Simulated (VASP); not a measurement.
# Zr3Tl (Pm-3m) in VASP: single point with PBEsol

Aim: the single point of Zr3Tl with PBEsol.

Program: VASP 6.6.1. These are calculated values, not measurements. Logs are shortened: lines on timing, memory, paths and dates and some standing lists are left out, and cuts for length are marked.

## Step 1: Starting point

Symmetry: Pm-3m, No. 221, cubic system. Conventional cell: a = 4.474 Å, b = 4.474 Å, c = 4.474 Å, α = 90.00°, β = 90.00°, γ = 90.00°. Zr (site symmetry 4/mmm) has 8 Zr at 3.16 Å and 4 Tl at 3.16 Å as nearest neighbours. Tl (site symmetry m-3m) has 12 Zr at 3.16 Å as nearest neighbours.

The cell comes from a database or a generator and needn't be the stable form of this composition.

## Step 2: Single point, PBEsol

INCAR

```
PREC = Accurate ; ENCUT = 520
EDIFF = 1E-6 ; ISMEAR = -1
SIGMA = 0.1 ; LREAL = False
LASPH = True ; NELM = 80
ALGO = Normal ; ISIF = 2
LWAVE = False ; LCHARG = False
GGA = PS ; NBANDS = 32
```

KPOINTS

```
regular mesh
0
Gamma
  8 8 8
```

POSCAR

```
Zr3Tl
1.0
    4.4739000000      0.0000000000      0.0000000000
    0.0000000000      4.4739000000      0.0000000000
    0.0000000000      0.0000000000      4.4739000000
Zr Tl
3 1
Direct
    0.0000000000      0.5000000000      0.5000000000
    0.5000000000      0.0000000000      0.5000000000
    0.5000000000      0.5000000000      0.0000000000
    0.0000000000      0.0000000000      0.0000000000
```

Potentials or basis: VASP PAW PBE potentials, release 64 (Zr_sv, Tl_d).

Command:

```console
$ cat potpaw_PBE.64/Zr_sv/POTCAR potpaw_PBE.64/Tl_d/POTCAR > POTCAR
$ mpirun -np 1 vasp_std > vasp.out
```

OUTCAR:

```text
PREC = Accurate
   ENCUT = 520
   EDIFF = 1E-6
   ISMEAR = -1
   LREAL = False
   LASPH = True
   NELM = 80
   ISIF = 2
   GGA = PS

 ion  position               nearest neighbor table
   1  0.000  0.500  0.500-   2 3.16   3 3.16   4 3.16   3 3.16   4 3.16   2 3.16   4 3.16   4 3.16
                             2 3.16   3 3.16   3 3.16   2 3.16
   2  0.500  0.000  0.500-   1 3.16   3 3.16   4 3.16   3 3.16   4 3.16   1 3.16   3 3.16   3 3.16
                             1 3.16   4 3.16   4 3.16   1 3.16
   3  0.500  0.500  0.000-   1 3.16   2 3.16   4 3.16   1 3.16   2 3.16   2 3.16   4 3.16   2 3.16
                             1 3.16   4 3.16   1 3.16   4 3.16
   4  0.000  0.000  0.000-   1 3.16   2 3.16   3 3.16   1 3.16   2 3.16   1 3.16   3 3.16   1 3.16
                             2 3.16   3 3.16   2 3.16   3 3.16

  LATTYP: Found a simple cubic cell.
 ALAT       =     4.4739000000

  Lattice vectors:

 A1 = (   4.4739000000,   0.0000000000,   0.0000000000)
 A2 = (   0.0000000000,   4.4739000000,   0.0000000000)
 A3 = (   0.0000000000,   0.0000000000,   4.4739000000)

Analysis of symmetry for initial positions (statically):
=====================================================================
 Subroutine PRICEL returns:
 Original cell was already a primitive cell.

 Routine SETGRP: Setting up the symmetry group for a
 simple cubic supercell.

 Subroutine GETGRP returns: Found 48 space group operations
[... 9 lines left out ...]

 Routine SETGRP: Setting up the symmetry group for a
 simple cubic supercell.

 Subroutine GETGRP returns: Found 48 space group operations
[... 11 lines left out ...]
                                     Primitive cell

  volume of cell :      89.5486

  direct lattice vectors                    reciprocal lattice vectors
     4.473900000  0.000000000  0.000000000     0.223518630  0.000000000  0.000000000
     0.000000000  4.473900000  0.000000000     0.000000000  0.223518630  0.000000000
     0.000000000  0.000000000  4.473900000     0.000000000  0.000000000  0.223518630

  length of vectors
     4.473900000  4.473900000  4.473900000     0.223518630  0.223518630  0.223518630

  position of ions in fractional coordinates (direct lattice)
     0.000000000  0.500000000  0.500000000
     0.500000000  0.000000000  0.500000000
     0.500000000  0.500000000  0.000000000
     0.000000000  0.000000000  0.000000000

  ion indices of the primitive-cell ions
   primitive index   ion index
                 1           1
                 2           2
                 3           3
                 4           4

----------------------------------------------------------------------------------------

 KPOINTS: regular mesh

Automatic generation of k-mesh.
 Grid dimensions read from file:
 generate k-points for:    8    8    8

 Generating k-lattice:

  Cartesian coordinates                     Fractional coordinates (reciprocal lattice)
     0.027939829  0.000000000  0.000000000     0.125000000  0.000000000  0.000000000
     0.000000000  0.027939829  0.000000000     0.000000000  0.125000000  0.000000000
     0.000000000  0.000000000  0.027939829     0.000000000  0.000000000  0.125000000

  Length of vectors
     0.027939829  0.027939829  0.027939829

  Shift w.r.t. Gamma in fractional coordinates (k-lattice)
     0.000000000  0.000000000  0.000000000

 Subroutine IBZKPT returns following result:
 ===========================================

 Found     35 irreducible k-points:

 Following reciprocal coordinates:
            Coordinates               Weight
  0.000000  0.000000  0.000000      1.000000
  0.125000  0.000000  0.000000      6.000000
  0.250000  0.000000  0.000000      6.000000
  0.375000  0.000000  0.000000      6.000000
  0.500000  0.000000  0.000000      3.000000
  0.125000  0.125000  0.000000     12.000000
[... 16 lines left out ...]
  0.375000  0.375000  0.125000     24.000000
  0.500000  0.375000  0.125000     24.000000
 [... further k-points ...]
   k-points           NKPTS =     35   k-points in BZ     NKDIM =     35   number of bands    NBANDS=     32
   number of dos      NEDOS =    301   number of ions     NIONS =      4
   total plane-waves  NPLWV =  46656
   dimension x,y,z NGX =    36 NGY =   36 NGZ =   36
   dimension x,y,z NGXF=    72 NGYF=   72 NGZF=   72
   ions per type =               3   1
   NGX,Y,Z   is equivalent  to a cutoff of  13.38, 13.38, 13.38 a.u.
   NGXF,Y,Z  is equivalent  to a cutoff of  26.75, 26.75, 26.75 a.u.
 SYSTEM =  unknown system
   PREC   = accura    normal or accurate (medium, high low for compatibility)
   ISTART =      0    job   : 0-new  1-cont  2-samecut
   ICHARG =      2    charge: 1-file 2-atom 10-const
   ISPIN  =      1    spin polarized calculation?
   LNONCOLLINEAR =      F non collinear calculations
   LSORBIT =      F    spin-orbit coupling
   LASPH  =      T    aspherical Exc in radial PAW
   ENCUT  =  520.0 eV  38.22 Ry    6.18 a.u.   8.32  8.32  8.32*2*pi/ulx,y,z
   NELM   =     80;   NELMIN=  2; NELMDL= -5     # of ELM steps
   EDIFF  = 0.1E-05   stopping-criterion for ELM
   LREAL  =      F    real-space projection
   EDIFFG = 0.1E-04   stopping-criterion for IOM
   NSW    =      0    number of steps for IOM
   IBRION =     -1    ionic relax: 0-MD 1-quasi-New 2-CG
   NFREE  =      0    steps in history (QN), initial steepest desc. (CG)
   ISIF   =      2    stress and relaxation
   ISYM   =      2    0-nonsym 1-usesym 2-fastsym
   POTIM  = 0.5000    time-step for ionic-motion
   TEBEG  =    0.0;   TEEND  =   0.0 temperature during run
   PSTRESS=    0.0 pullay stress
   NELECT =      49.0000    total number of electrons
   NUPDOWN=      -1.0000    fix difference up-down
   EMIN   =  10.00;   EMAX   =-10.00  energy-range for DOS
   EFERMI =   0.00;   METHOD = LEGACY
   ISMEAR =    -1;   SIGMA  =   0.10  broadening in eV -4-tet -1-fermi 0-gaus
   EFERMI_NEDOS =   21; number of points for ismear=-14 and -15
   IALGO  =     38    algorithm
   IMIX   =      4    mixing-type and parameters
     AMIX     =   0.40;   BMIX     =  1.00
     AMIX_MAG =   1.60;   BMIX_MAG =  1.00
  volume/ion in A,a.u.               =      22.39       151.08
  Fermi-wavevector in a.u.,A,eV,Ry     =   1.339021  2.530382 24.394921  1.792976
  Thomas-Fermi vector in A             =   2.467445
   LORBIT       =      0    0 simple, 1 ext, 2 COOP (PROOUT), +10 PAW based schemes
   GGA     = PS    functional components
   LHFCALC =     F    Hartree Fock is set to
   AEXX    =    0.0000 exact exchange contribution
   IVDW    =     0    specifies the selected vdW correction
   LEPSILON=     F    determine dielectric tensor
   LRPA    =     F    only Hartree local field effects (RPA)
 non-spin polarized calculation
  energy-cutoff  :      520.00
  volume of cell :       89.55
 maximum number of plane-waves:      2469
 NGX is ok and might be reduce to    36
   NGX = 17   NGY = 17   NGZ = 17

 number of electron      49.0000003 magnetization

 Free energy of the ion-electron system (eV)
  ---------------------------------------------------
  ext. energy  EPLUGINS =         0.00000000
  ---------------------------------------------------
  free energy    TOTEN  =       -30.63902780 eV

  energy without entropy =      -30.52117350  energy(sigma->0) =      -30.58010065

 E-fermi :   9.2048     XC(G=0): -11.4593

 val. band max:        9.1862418474   @ k =   0.5000   0.1250   0.0000
 cond. band min:       9.2054516230   @ k =   0.3750   0.2500   0.1250
 fundamental gap:      0.0192097756
 Fermi energy:         9.2047600223

 k-point     1 :       0.0000    0.0000    0.0000
  band No.  band energies     occupation
      1     -39.4767      2.00000
      2     -39.3121      2.00000
      3     -39.3121      2.00000
      4     -17.8346      2.00000
      5     -17.8346      2.00000
      6     -17.8346      2.00000
[... 24 lines left out ...]
     31      13.3806      0.00000
     32      13.3828      0.00000

 k-point     2 :       0.1250    0.0000    0.0000
  band No.  band energies     occupation
      1     -39.4712      2.00000
      2     -39.3176      2.00000
      3     -39.3120      2.00000
      4     -17.8193      2.00000
      5     -17.8193      2.00000
      6     -17.8127      2.00000
[... 24 lines left out ...]
     31      13.1006      0.00000
     32      13.3554      0.00000

 k-point     3 :       0.2500    0.0000    0.0000
  band No.  band energies     occupation
      1     -39.4557      2.00000
      2     -39.3331      2.00000
      3     -39.3118      2.00000
      4     -17.7778      2.00000
      5     -17.7778      2.00000
      6     -17.7502      2.00000
[... 24 lines left out ...]
     31      12.3373      0.00000
     32      13.0082      0.00000

 k-point     4 :       0.3750    0.0000    0.0000
  band No.  band energies     occupation
      1     -39.4348      2.00000
      2     -39.3540      2.00000
      3     -39.3116      2.00000
      4     -17.7252      2.00000
      5     -17.7252      2.00000
      6     -17.6610      2.00000
[... 24 lines left out ...]
     31      11.7829      0.00000
     32      12.0862      0.00000

 k-point     5 :       0.5000    0.0000    0.0000
  band No.  band energies     occupation
      1     -39.4218      2.00000
      2     -39.3671      2.00000
      3     -39.3115      2.00000
      4     -17.6968      2.00000
      5     -17.6968      2.00000
      6     -17.6012      2.00000
[... 584 lines left out ...]
     31      12.0493      0.00000
     32      12.3236      0.00000

 k-point    22 :       0.5000    0.2500    0.1250
  band No.  band energies     occupation
      1     -39.4025      2.00000
      2     -39.3666      2.00000
      3     -39.3305      2.00000
      4     -17.7653      2.00000
      5     -17.7576      2.00000
      6     -17.6387      2.00000
[... 24 lines left out ...]
     31      12.0676      0.00000
     32      12.4278      0.00000

 k-point    23 :       0.3750    0.3750    0.1250
  band No.  band energies     occupation
      1     -39.3983      2.00000
      2     -39.3584      2.00000
      3     -39.3426      2.00000
      4     -17.8262      2.00000
      5     -17.7485      2.00000
      6     -17.6352      2.00000
[... 24 lines left out ...]
     31      11.8730      0.00000
     32      12.1998      0.00000

 k-point    24 :       0.5000    0.3750    0.1250
  band No.  band energies     occupation
      1     -39.3859      2.00000
      2     -39.3664      2.00000
      3     -39.3469      2.00000
      4     -17.8230      2.00000
      5     -17.7665      2.00000
      6     -17.6408      2.00000
[... 24 lines left out ...]
     31      11.7659      0.00000
     32      12.2631      0.00000

 [... further k-points ...]

------------------------ aborting loop because EDIFF is reached ----------------------------------------

  FORCE on cell =-STRESS in cart. coord.  units (eV):
  Direction    XX          YY          ZZ          XY          YZ          ZX
  --------------------------------------------------------------------------------------
  -------------------------------------------------------------------------------------
  Total       -1.9497316     -1.9497316     -1.9497316      0.0000000      0.0000000     -0.0000000
  in kB      -34.8840261    -34.8840261    -34.8840261      0.0000000      0.0000000     -0.0000000
  external PRESSURE =     -34.8840261 kB  Pullay stress =       0.0000000 kB

 VOLUME and BASIS-vectors are now :
 -----------------------------------------------------------------------------
  energy-cutoff  :      520.00
  volume of cell :       89.55
      direct lattice vectors                 reciprocal lattice vectors
     4.473900000  0.000000000  0.000000000     0.223518630  0.000000000  0.000000000
     0.000000000  4.473900000  0.000000000     0.000000000  0.223518630  0.000000000
     0.000000000  0.000000000  4.473900000     0.000000000  0.000000000  0.223518630

 POSITION                                       TOTAL-FORCE (eV/Angst)
 -----------------------------------------------------------------------------------
      0.00000      2.23695      2.23695         0.000000      0.000000      0.000000
      2.23695      0.00000      2.23695         0.000000      0.000000      0.000000
      2.23695      2.23695      0.00000         0.000000      0.000000      0.000000
      0.00000      0.00000      0.00000         0.000000      0.000000      0.000000
 -----------------------------------------------------------------------------------
    total drift:                                0.000000      0.000000      0.000000

  FREE ENERGIE OF THE ION-ELECTRON SYSTEM (eV)
  ---------------------------------------------------
  free  energy   TOTEN  =       -30.6390278035 eV

  energy  without entropy=      -30.5211734964  energy(sigma->0) =      -30.58010065
```

Wall time 88 s (1 thread of Intel Xeon Platinum 8375C at 2.90GHz (Ice Lake), shared host); peak memory 0.25 GiB.

Results:

| Item | Value |
| --- | --- |
| Free energy | -30.6390 eV |
| Pressure | -3.5 GPa |
| Band gap on the k mesh | none (metal or under the smearing width) |

Levels at points of the mesh, in eV from the Fermi level:
| k point | band 20 | band 21 | band 22 | band 23 | band 24 | band 25 | band 26 | band 27 | band 28 | band 29 |
| --- | --- | --- | --- | --- | --- | --- | --- | --- | --- | --- |
| (0.00, 0.00, 0.00) | -1.49 | -1.49 | -1.32 | -1.32 | -1.32 | 0.87 | 0.87 | 0.87 | 2.50 | 2.50 |
| (0.50, 0.00, 0.00) | -2.12 | -1.58 | -1.58 | -1.06 | 0.02 | 0.71 | 0.71 | 0.86 | 1.64 | 1.80 |
| (0.50, 0.50, 0.00) | -3.16 | -2.00 | -1.08 | -0.52 | -0.52 | -0.46 | 0.89 | 0.89 | 1.90 | 1.92 |
| (0.50, 0.50, 0.50) | -2.03 | -2.03 | -0.97 | -0.97 | -0.97 | 0.64 | 0.64 | 0.64 | 1.37 | 2.32 |

Caveat: the PAW data sets were made with another functional, which shifts forces and pressure a little. Spin-orbit coupling is left out, which matters for the levels of Tl.
